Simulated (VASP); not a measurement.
# SnSeS in VASP: a series of runs

Runs on SnSeS. Level: PBE+D3(BJ). Tasks: single point.

Everything below comes from runs of VASP 6.6.1. Logs are shortened: lines on timing, memory, paths and dates and some standing lists are left out, and cuts for length are marked.

**1. The cell of the first run**

The cell holds a slab with vacuum, 3 atoms: a = 3.932 Å, b = 3.932 Å, c = 32.146 Å, α = 90.00°, β = 90.00°, γ = 120.00°.

**2. Single point, PBE+D3(BJ)**

INCAR reads:

```
PREC     = Accurate       # precision mode
ENCUT    = 400            # plane-wave cutoff, eV
EDIFF    = 1E-6           # SCF threshold, eV
ISMEAR   = 0              # smearing method
SIGMA    = 0.02           # smearing width, eV
LREAL    = F              # projectors in reciprocal space
LASPH    = T              # aspherical terms in the spheres
NELM     = 120            # most SCF steps
ALGO     = Normal         # electronic algorithm
ISIF     = 2              # what is computed and relaxed
LWAVE    = F              # write WAVECAR
LCHARG   = F              # write CHGCAR
LDIPOL   = T            
IDIPOL   = 3            
DIPOL    = 0.5 0.5 0.501
GGA      = PE             # functional
IVDW     = 12             # dispersion correction
NBANDS   = 20             # bands
GGA_COMPAT= F            
NELMDL   = -8
```

KPOINTS reads:

```
regular mesh
0
Gamma
  9 9 1
```

POSCAR reads:

```
SnSeS
1.0
    3.9320000000      0.0000000000      0.0000000000
   -1.9660000000      3.4052118877      0.0000000000
    0.0000000000      0.0000000000     32.1457782721
Se Sn S
1 1 1
Direct
    0.0000000000      0.0000000000      0.4540515383
    0.3333333333      0.6666666667      0.5022783904
    0.6666666667      0.3333333333      0.5458209761
```

Potentials or basis: VASP PAW PBE potentials, release 64 (Se, Sn_d, S).

Started as:

```console
$ cat potpaw_PBE.64/Se/POTCAR potpaw_PBE.64/Sn_d/POTCAR potpaw_PBE.64/S/POTCAR > POTCAR
$ mpirun -np 1 vasp_std > vasp.out
```

OUTCAR:

```text
PREC = Accurate
   ENCUT = 400
   EDIFF = 1E-6
   ISMEAR = 0
   LREAL = F
   LASPH = T
   NELM = 120
   ISIF = 2
   GGA = PE
   IVDW = 12
   NELMDL = -8
 IVDW          = 12

 ion  position               nearest neighbor table
   1  0.000  0.000  0.454-   2 2.75   2 2.75   2 2.75
   2  0.333  0.667  0.502-   3 2.67   3 2.67   3 2.67   1 2.75   1 2.75   1 2.75
   3  0.667  0.333  0.546-   2 2.67   2 2.67   2 2.67

  LATTYP: Found a hexagonal cell.
 ALAT       =     3.9320000000
 C/A-ratio  =     8.1754268240

  Lattice vectors:

 A1 = (   3.9320000000,   0.0000000000,   0.0000000000)
 A2 = (  -1.9660000000,   3.4052118877,   0.0000000000)
 A3 = (   0.0000000000,   0.0000000000,  32.1457782721)

Analysis of symmetry for initial positions (statically):
=====================================================================
 Subroutine PRICEL returns:
 Original cell was already a primitive cell.

 Routine SETGRP: Setting up the symmetry group for a
 hexagonal supercell.

 Subroutine GETGRP returns: Found  6 space group operations
 (whereof  6 operations were pure point group operations)
 out of a pool of 24 trial point group operations.

The static configuration has the point symmetry C_3v.

Analysis of symmetry for dynamics (positions and initial velocities):
=====================================================================
 Subroutine PRICEL returns:
 Original cell was already a primitive cell.

 Routine SETGRP: Setting up the symmetry group for a
 hexagonal supercell.

 Subroutine GETGRP returns: Found  6 space group operations
 (whereof  6 operations were pure point group operations)
 out of a pool of 24 trial point group operations.

The dynamic configuration has the point symmetry C_3v.

 Subroutine INISYM returns: Found  6 space group operations
 (whereof  6 operations are pure point group operations),
 and found     1 'primitive' translations

----------------------------------------------------------------------------------------

                                     Primitive cell

  volume of cell :     430.4092

  direct lattice vectors                    reciprocal lattice vectors
     3.932000000  0.000000000  0.000000000     0.254323499  0.146833741  0.000000000
    -1.966000000  3.405211888  0.000000000     0.000000000  0.293667482  0.000000000
[... 75 lines left out ...]
   LREAL  =      F    real-space projection
   EDIFFG = 0.1E-04   stopping-criterion for IOM
   NSW    =      0    number of steps for IOM
   IBRION =     -1    ionic relax: 0-MD 1-quasi-New 2-CG
   NFREE  =      0    steps in history (QN), initial steepest desc. (CG)
   ISIF   =      2    stress and relaxation
   ISYM   =      2    0-nonsym 1-usesym 2-fastsym
   POTIM  = 0.5000    time-step for ionic-motion
   TEBEG  =    0.0;   TEEND  =   0.0 temperature during run
   PSTRESS=    0.0 pullay stress
   NELECT =      26.0000    total number of electrons
   NUPDOWN=      -1.0000    fix difference up-down
   EMIN   =  10.00;   EMAX   =-10.00  energy-range for DOS
   EFERMI =   0.00;   METHOD = LEGACY
   ISMEAR =     0;   SIGMA  =   0.02  broadening in eV -4-tet -1-fermi 0-gaus
   EFERMI_NEDOS =   21; number of points for ismear=-14 and -15
   IALGO  =     38    algorithm
   IMIX   =      4    mixing-type and parameters
     AMIX     =   0.40;   BMIX     =  1.00
     AMIX_MAG =   1.60;   BMIX_MAG =  1.00
  volume/ion in A,a.u.               =     143.47       968.18
  Fermi-wavevector in a.u.,A,eV,Ry     =   0.642351  1.213866  5.613957  0.412614
  Thomas-Fermi vector in A             =   1.708992
   LORBIT       =      0    0 simple, 1 ext, 2 COOP (PROOUT), +10 PAW based schemes
   GGA     = PE    functional components
   LHFCALC =     F    Hartree Fock is set to
   AEXX    =    0.0000 exact exchange contribution
   IVDW    =    12    specifies the selected vdW correction
   LEPSILON=     F    determine dielectric tensor
   LRPA    =     F    only Hartree local field effects (RPA)
 non-spin polarized calculation
 Gauss-broadening in eV      SIGMA  =   0.02
  energy-cutoff  :      400.00
  volume of cell :      430.41
 maximum number of plane-waves:      7885
 NGX is ok and might be reduce to    28
   NGX = 13   NGY = 13   NGZ =105

 number of electron      26.0000017 magnetization

 dipolmoment           0.000000      0.000000      0.024146 electrons x Angstroem

 Free energy of the ion-electron system (eV)
  ---------------------------------------------------
  ext. energy  EPLUGINS =         0.00000000
  ---------------------------------------------------
  free energy    TOTEN  =       -12.41205186 eV

  energy without entropy =      -12.41205186  energy(sigma->0) =      -12.41205186

 E-fermi :  -4.6354     XC(G=0):  -2.0176

 val. band max:       -4.7928032618   @ k =   0.1111   0.0000   0.0000
 cond. band min:      -3.5562828897   @ k =   0.4444   0.0000   0.0000
 fundamental gap:      1.2365203721
 Fermi energy:        -4.6353980532

 k-point     1 :       0.0000    0.0000    0.0000
  band No.  band energies     occupation
      1     -25.6497      2.00000
      2     -25.6497      2.00000
      3     -25.6415      2.00000
      4     -25.6189      2.00000
      5     -25.6189      2.00000
      6     -17.6745      2.00000
[... 265 lines left out ...]
     19       3.6683      0.00000
     20       4.0627      0.00000

------------------------ aborting loop because EDIFF is reached ----------------------------------------

 vacuum level on the upper side and lower side of the slab       (xc-potential included)         0.145        -0.167

 Edisp (eV)   -0.66360

 E8    (eV) :    -0.3012

  FORCE on cell =-STRESS in cart. coord.  units (eV):
  Direction    XX          YY          ZZ          XY          YZ          ZX
  --------------------------------------------------------------------------------------
  -------------------------------------------------------------------------------------
  Total      -2.72412    -2.72412     0.05796     0.00000    -0.00000     0.00000
  in kB     -10.14039   -10.14039     0.21576     0.00000    -0.00000     0.00000
  external pressure =       -6.69 kB  Pullay stress =        0.00 kB

 VOLUME and BASIS-vectors are now :
 -----------------------------------------------------------------------------
  energy-cutoff  :      400.00
  volume of cell :      430.41
      direct lattice vectors                 reciprocal lattice vectors
     3.932000000  0.000000000  0.000000000     0.254323499  0.146833741  0.000000000
    -1.966000000  3.405211888  0.000000000     0.000000000  0.293667482  0.000000000
     0.000000000  0.000000000 32.145778272     0.000000000  0.000000000  0.031108284

 POSITION                                       TOTAL-FORCE (eV/Angst)
 -----------------------------------------------------------------------------------
      0.00000      0.00000     14.59584        -0.000000      0.000000     -0.051903
     -0.00000      2.27014     16.14613        -0.000000      0.000000      0.048432
      1.96600      1.13507     17.54584         0.000000     -0.000000      0.003471
 -----------------------------------------------------------------------------------
    total drift:                               -0.000000     -0.000000      0.000191

  FREE ENERGIE OF THE ION-ELECTRON SYSTEM (eV)
  ---------------------------------------------------
  free  energy   TOTEN  =       -13.0756548980 eV

  energy  without entropy=      -13.0756548980  energy(sigma->0) =      -13.07565490

 vacuum level on the upper side and lower side of the slab         1.974         1.651
```

Wall time 2.3 min (1 thread of Intel Xeon (Emerald Rapids), shared host); peak memory 0.44 GiB.

Results:

| Property | Result |
| --- | --- |
| Free energy | -13.0757 eV |
| Largest force | 0.052 eV/Å |
| Band gap on the k mesh | 1.24 eV (least direct gap 1.42 eV) |
| Dispersion energy per atom | -0.221 eV |

Forces in eV/Å, atoms in the order of the input:
```
Se   0.000  0.000 -0.052
Sn   0.000  0.000  0.048
S    0.000  0.000  0.003
```

Caveat: spin-orbit coupling is left out, which moves the levels of the heavy elements.

**3. Single point, PBE+D3(BJ)**

INCAR reads:

```
PREC = Accurate
ENCUT = 400
EDIFF = 1E-6
ISMEAR = 0
SIGMA = 0.02
LREAL = F
LASPH = T
NELM = 120
ALGO = Normal
ISIF = 2
LWAVE = F
LCHARG = F
LDIPOL = T
IDIPOL = 3
DIPOL = 0.5 0.5 0.501
GGA = PE
IVDW = 12
NBANDS = 20
GGA_COMPAT = F
NELMDL = -8
```

KPOINTS is that of step 2.

POSCAR reads:

```
SnSeS
1.0
    3.9320000000      0.0000000000      0.0000000000
   -1.9660000000      3.4052118877      0.0000000000
    0.0000000000      0.0000000000     32.1457782721
Se Sn S
1 1 1
Direct
    0.0000000000      0.0000000000      0.4498985824
    0.3333333333      0.6666666667      0.5024903733
    0.6666666667      0.3333333333      0.5499739321
```

Potentials or basis: VASP PAW PBE potentials, release 64 (Se, Sn_d, S).

Started as:

```console
$ cat potpaw_PBE.64/Se/POTCAR potpaw_PBE.64/Sn_d/POTCAR potpaw_PBE.64/S/POTCAR > POTCAR
$ mpirun -np 1 vasp_std > vasp.out
```

Wall time 5.6 min (1 thread of Intel Xeon 8481C, shared host); peak memory 0.45 GiB.

The run converged. Its results:

```yaml
Free_energy: -12.9429 eV
Largest_force: 1.025 eV/Å
Band_gap_on_the_k_mesh: 0.78 eV (least direct gap 1.13 eV)
Dispersion_energy_per_atom: -0.215 eV
```

Forces in eV/Å, atoms in the order of the input:
```
Se   0.000  0.000  1.025
Sn   0.000  0.000 -0.061
S    0.000  0.000 -0.964
```

Levels at points of the mesh, in eV from the valence-band top:
```tsv
k point	band 11	band 12	band 13	band 14	band 15	band 16
(0.00, 0.00, 0.00)	-0.77	0.00	0.00	1.19	3.07	4.53
```

Caveat: semilocal functionals underestimate gaps, and a narrow one can read as zero; spin-orbit coupling is left out, which moves the levels of the heavy elements.
